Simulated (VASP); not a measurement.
# CSO (P1) in VASP: single point with r2SCAN

Aim: the single point of CSO with r2SCAN.

All numbers are computed with VASP 6.6.1; they aren't measurements. Logs are shortened: lines on timing, memory, paths and dates and some standing lists are left out, and cuts for length are marked.

## (1) The cell of the first run

The typed cell holds 3 atoms: a = 4.308 Å, b = 4.308 Å, c = 4.308 Å, α = 99.74°, β = 99.74°, γ = 99.74°.

## (2) Single point, r2SCAN (atom 2 (S) moved by (-0.300, +0.000) A along x and y)

Contents of POSCAR:

```
CSO
1.0
    3.2939890256      1.9017854507      2.0235195782
   -3.2939890256      1.9017854507      2.0235195782
    0.0000000000     -3.8035709013      2.0235195782
C S O
1 1 1
Direct
    0.7977030000      0.7977030000      0.7977030000
    0.4954665077      0.5865414923      0.5410040000
    0.9914930000      0.9914930000      0.9914930000
```

Contents of INCAR.step1:

```
PREC = Accurate
ENCUT = 910
ISMEAR = 0
SIGMA = 0.05
LREAL = False
LASPH = True
NELM = 120
NBANDS = 15
GGA = PE
ALGO = Normal
EDIFF = 1E-5
LWAVE = True
LCHARG = False
GGA_COMPAT = False
```

Contents of INCAR.step2:

```
PREC = Accurate
ENCUT = 910
EDIFF = 1E-6
ISMEAR = 0
SIGMA = 0.05
LREAL = False
LASPH = True
NELM = 120
ALGO = Normal
ISIF = 2
LWAVE = False
LCHARG = True
METAGGA = R2SCAN
LMIXTAU = True
LELF = True
LVHAR = True
NBANDS = 15
ISTART = 1
GGA_COMPAT = False
```

Contents of KPOINTS:

```
Automatic mesh
0
Gamma
  6 6 6
```

Potentials or basis: VASP PAW PBE potentials, release 64 (C_h, S, O_h).

Started as:

```sh
> cat potpaw_PBE.64/C_h/POTCAR potpaw_PBE.64/S/POTCAR potpaw_PBE.64/O_h/POTCAR > POTCAR
> cp INCAR.step1 INCAR
> mpirun -np 1 vasp_std > vasp.out
> cp INCAR.step2 INCAR
> mpirun -np 1 vasp_std > vasp.out
```

OUTCAR:

```text
PREC = Accurate
   ENCUT = 910
   EDIFF = 1E-6
   ISMEAR = 0
   LREAL = False
   LASPH = True
   NELM = 120
   ISIF = 2
   METAGGA = R2SCAN
   ISTART = 1

 ion  position               nearest neighbor table
   1  0.798  0.798  0.798-   3 1.18   2 1.59
   2  0.495  0.587  0.541-   1 1.59
   3  0.991  0.991  0.991-   1 1.18

  LATTYP: Found a trigonal (rhomboedric) cell.
 ALAT       =     4.3083387848
 COS(alpha) =    -0.1691079086

  Lattice vectors:

 A1 = (   3.2939890256,   1.9017854507,   2.0235195782)
 A2 = (  -3.2939890256,   1.9017854507,   2.0235195782)
 A3 = (   0.0000000000,  -3.8035709013,   2.0235195782)

Analysis of symmetry for initial positions (statically):
=====================================================================
 Subroutine PRICEL returns:
 Original cell was already a primitive cell.

 Routine SETGRP: Setting up the symmetry group for a
 trigonal (rhombohedral) supercell.

 Subroutine GETGRP returns: Found  1 space group operations
 (whereof  1 operations were pure point group operations)
 out of a pool of 12 trial point group operations.

The static configuration has the point symmetry C_1 .

Analysis of symmetry for dynamics (positions and initial velocities):
=====================================================================
 Subroutine PRICEL returns:
 Original cell was already a primitive cell.

 Routine SETGRP: Setting up the symmetry group for a
 trigonal (rhombohedral) supercell.

 Subroutine GETGRP returns: Found  1 space group operations
 (whereof  1 operations were pure point group operations)
 out of a pool of 12 trial point group operations.

The dynamic configuration has the point symmetry C_1 .

 Subroutine INISYM returns: Found  1 space group operations
 (whereof  1 operations are pure point group operations),
 and found     1 'primitive' translations

----------------------------------------------------------------------------------------

                                     Primitive cell

  volume of cell :      76.0575

  direct lattice vectors                    reciprocal lattice vectors
     3.293989026  1.901785451  2.023519578     0.151791641  0.087636945  0.164729483
    -3.293989026  1.901785451  2.023519578    -0.151791641  0.087636945  0.164729483
     0.000000000 -3.803570901  2.023519578     0.000000000 -0.175273890  0.164729483

  length of vectors
     4.308338785  4.308338785  4.308338785     0.240534278  0.240534278  0.240534278

[... 88 lines left out ...]
   ISIF   =      2    stress and relaxation
   ISYM   =      2    0-nonsym 1-usesym 2-fastsym
   POTIM  = 0.5000    time-step for ionic-motion
   TEBEG  =    0.0;   TEEND  =   0.0 temperature during run
   PSTRESS=    0.0 pullay stress
   NELECT =      16.0000    total number of electrons
   NUPDOWN=      -1.0000    fix difference up-down
   EMIN   =  10.00;   EMAX   =-10.00  energy-range for DOS
   EFERMI =   0.00;   METHOD = LEGACY
   ISMEAR =     0;   SIGMA  =   0.05  broadening in eV -4-tet -1-fermi 0-gaus
   EFERMI_NEDOS =   21; number of points for ismear=-14 and -15
   IALGO  =     38    algorithm
   IMIX   =      4    mixing-type and parameters
     AMIX     =   0.40;   BMIX     =  1.00
     AMIX_MAG =   1.60;   BMIX_MAG =  1.00
  volume/ion in A,a.u.               =      25.35       171.09
  Fermi-wavevector in a.u.,A,eV,Ry     =   0.973645  1.839923 12.898118  0.947985
  Thomas-Fermi vector in A             =   2.104041
   LORBIT       =      0    0 simple, 1 ext, 2 COOP (PROOUT), +10 PAW based schemes
   METAGGA = R2SCAN    functional components
   LHFCALC =     F    Hartree Fock is set to
   AEXX    =    0.0000 exact exchange contribution
   IVDW    =     0    specifies the selected vdW correction
   LEPSILON=     F    determine dielectric tensor
   LRPA    =     F    only Hartree local field effects (RPA)
 non-spin polarized calculation
 Gauss-broadening in eV      SIGMA  =   0.05
  energy-cutoff  :      910.00
  volume of cell :       76.06
 maximum number of plane-waves:      4761
   NGX = 21   NGY = 21   NGZ = 21

 number of electron      15.9999998 magnetization

 Free energy of the ion-electron system (eV)
  ---------------------------------------------------
  ext. energy  EPLUGINS =         0.00000000
  ---------------------------------------------------
  free energy    TOTEN  =       -25.53893090 eV

  energy without entropy =      -25.53893090  energy(sigma->0) =      -25.53893090

 E-fermi :  -2.4424     XC(G=0):  -7.0542

 val. band max:       -2.6620340772   @ k =   0.5000  -0.0000   0.0000
 cond. band min:       1.9983202121   @ k =   0.0000   0.0000   0.0000
 fundamental gap:      4.6603542892
 Fermi energy:        -2.4424393738

 k-point     1 :       0.0000    0.0000    0.0000
  band No.  band energies     occupation
      1     -25.1447      2.00000
      2     -16.5696      2.00000
      3      -9.6765      2.00000
      4      -7.1852      2.00000
      5      -7.0647      2.00000
      6      -6.9385      2.00000
      7      -2.8667      2.00000
      8      -2.8606      2.00000
      9       1.9983      0.00000
     10       2.5949      0.00000
     11       3.8097      0.00000
     12       6.2411      0.00000
     13       9.1295      0.00000
     14      10.2858      0.00000
[... 401 lines left out ...]
      2     -16.5475      2.00000
      3      -9.4190      2.00000
      4      -7.5988      2.00000
      5      -7.2197      2.00000
      6      -7.1184      2.00000
      7      -3.1368      2.00000
      8      -2.7165      2.00000
      9       2.3880      0.00000
     10       3.0230      0.00000
     11       5.5897      0.00000
     12       6.2345      0.00000
     13       7.6752      0.00000
     14       8.5701      0.00000
     15      10.4028      0.00000

 [... further k-points ...]
[... 5 lines left out ...]
  --------------------------------------------------------------------------------------
  -------------------------------------------------------------------------------------
  Total       -0.3779448     -0.1730082     -4.4045314      0.0601544     -0.0257020     -0.4709689
  in kB       -7.9615312     -3.6444752    -92.7829048      1.2671728     -0.5414217     -9.9211151
  external PRESSURE =     -34.7963037 kB  Pullay stress =       0.0000000 kB

 VOLUME and BASIS-vectors are now :
 -----------------------------------------------------------------------------
  energy-cutoff  :      910.00
  volume of cell :       76.06
      direct lattice vectors                 reciprocal lattice vectors
     3.293989026  1.901785451  2.023519578     0.151791641  0.087636945  0.164729483
    -3.293989026  1.901785451  2.023519578    -0.151791641  0.087636945  0.164729483
     0.000000000 -3.803570901  2.023519578     0.000000000 -0.175273890  0.164729483

 POSITION                                       TOTAL-FORCE (eV/Angst)
 -----------------------------------------------------------------------------------
      0.00000      0.00000      4.84250        -1.422865     -0.014620      0.342161
     -0.30000      0.00000      3.28420         0.842609      0.026622      1.412126
      0.00000      0.00000      6.01892         0.580257     -0.012002     -1.754288
 -----------------------------------------------------------------------------------
    total drift:                               -0.000004     -0.000006     -0.001635

  FREE ENERGIE OF THE ION-ELECTRON SYSTEM (eV)
  ---------------------------------------------------
  free  energy   TOTEN  =       -25.5389308952 eV

  energy  without entropy=      -25.5389308952  energy(sigma->0) =      -25.53893090
```

OUTCAR.step1:

```text
PREC = Accurate
   ENCUT = 910
   ISMEAR = 0
   LREAL = False
   LASPH = True
[... 657 lines left out ...]
      0.00000      0.00000      4.84250        -1.291814     -0.011998     -0.287146
     -0.30000      0.00000      3.28420         0.739158      0.023664      1.017673
      0.00000      0.00000      6.01892         0.552656     -0.011665     -0.730527
 -----------------------------------------------------------------------------------
    total drift:                               -0.000218      0.000050     -0.002244

  FREE ENERGIE OF THE ION-ELECTRON SYSTEM (eV)
  ---------------------------------------------------
  free  energy   TOTEN  =       -19.9322522581 eV

  energy  without entropy=      -19.9322522581  energy(sigma->0) =      -19.93225226
```

OSZICAR.step1:

```text
N       E                     dE             d eps       ncg     rms          rms(c)
DAV:   1     0.112945295135E+03    0.11295E+03   -0.87660E+03  3360   0.138E+03
DAV:   2    -0.578667454018E+01   -0.11873E+03   -0.10752E+03  4986   0.230E+02
DAV:   3    -0.207870226708E+02   -0.15000E+02   -0.14664E+02  4130   0.864E+01
DAV:   4    -0.210813257303E+02   -0.29430E+00   -0.29395E+00  4109   0.139E+01
DAV:   5    -0.210867401003E+02   -0.54144E-02   -0.54139E-02  4515   0.185E+00    0.153E+01
DAV:   6    -0.200972279146E+02    0.98951E+00   -0.23039E+00  4207   0.151E+01    0.811E+00
DAV:   7    -0.199548931114E+02    0.14233E+00   -0.33156E-01  4172   0.691E+00    0.516E+00
DAV:   8    -0.199370094735E+02    0.17884E-01   -0.19760E-01  4116   0.312E+00    0.858E-01
DAV:   9    -0.199321177087E+02    0.48918E-02   -0.11022E-02  4417   0.116E+00    0.413E-01
DAV:  10    -0.199322640880E+02   -0.14638E-03   -0.57652E-03  4130   0.520E-01    0.128E-01
DAV:  11    -0.199322138312E+02    0.50257E-04   -0.23796E-04  4221   0.146E-01    0.416E-02
DAV:  12    -0.199322392497E+02   -0.25419E-04   -0.43054E-05  4165   0.545E-02    0.198E-02
DAV:  13    -0.199322519012E+02   -0.12652E-04   -0.81851E-06  2842   0.278E-02    0.394E-03
DAV:  14    -0.199322522581E+02   -0.35691E-06   -0.10171E-06  2744   0.109E-02
   1 F= -.19932252E+02 E0= -.19932252E+02  d E =-.453175E-17
```

It took 9.1 min on 1 thread of Intel Xeon Platinum 8488C (Sapphire Rapids), shared host; peak memory 0.48 GiB.

What came out:

```yaml
Free_energy: -25.5389 eV
Pressure: -3.5 GPa
Largest_force: 1.848 eV/Å
Band_gap_on_the_k_mesh: 4.66 eV (least direct gap 4.86 eV)
```

Forces on the atoms (eV/Å):
```
C   -1.423 -0.015  0.342
S    0.843  0.027  1.412
O    0.580 -0.012 -1.754
```

Stress tensor (GPa, compression positive):
```
-0.80  0.13 -0.99
 0.13 -0.36 -0.05
-0.99 -0.05 -9.28
```

Caveat: the cell differs from its parent crystal (atom 2 (S) moved by (-0.300, +0.000) A along x and y); the stress differs along the axes, from -9 to -0 GPa; the PAW data sets were made with another functional, which shifts forces and pressure a little. A k mesh can miss the band edges.
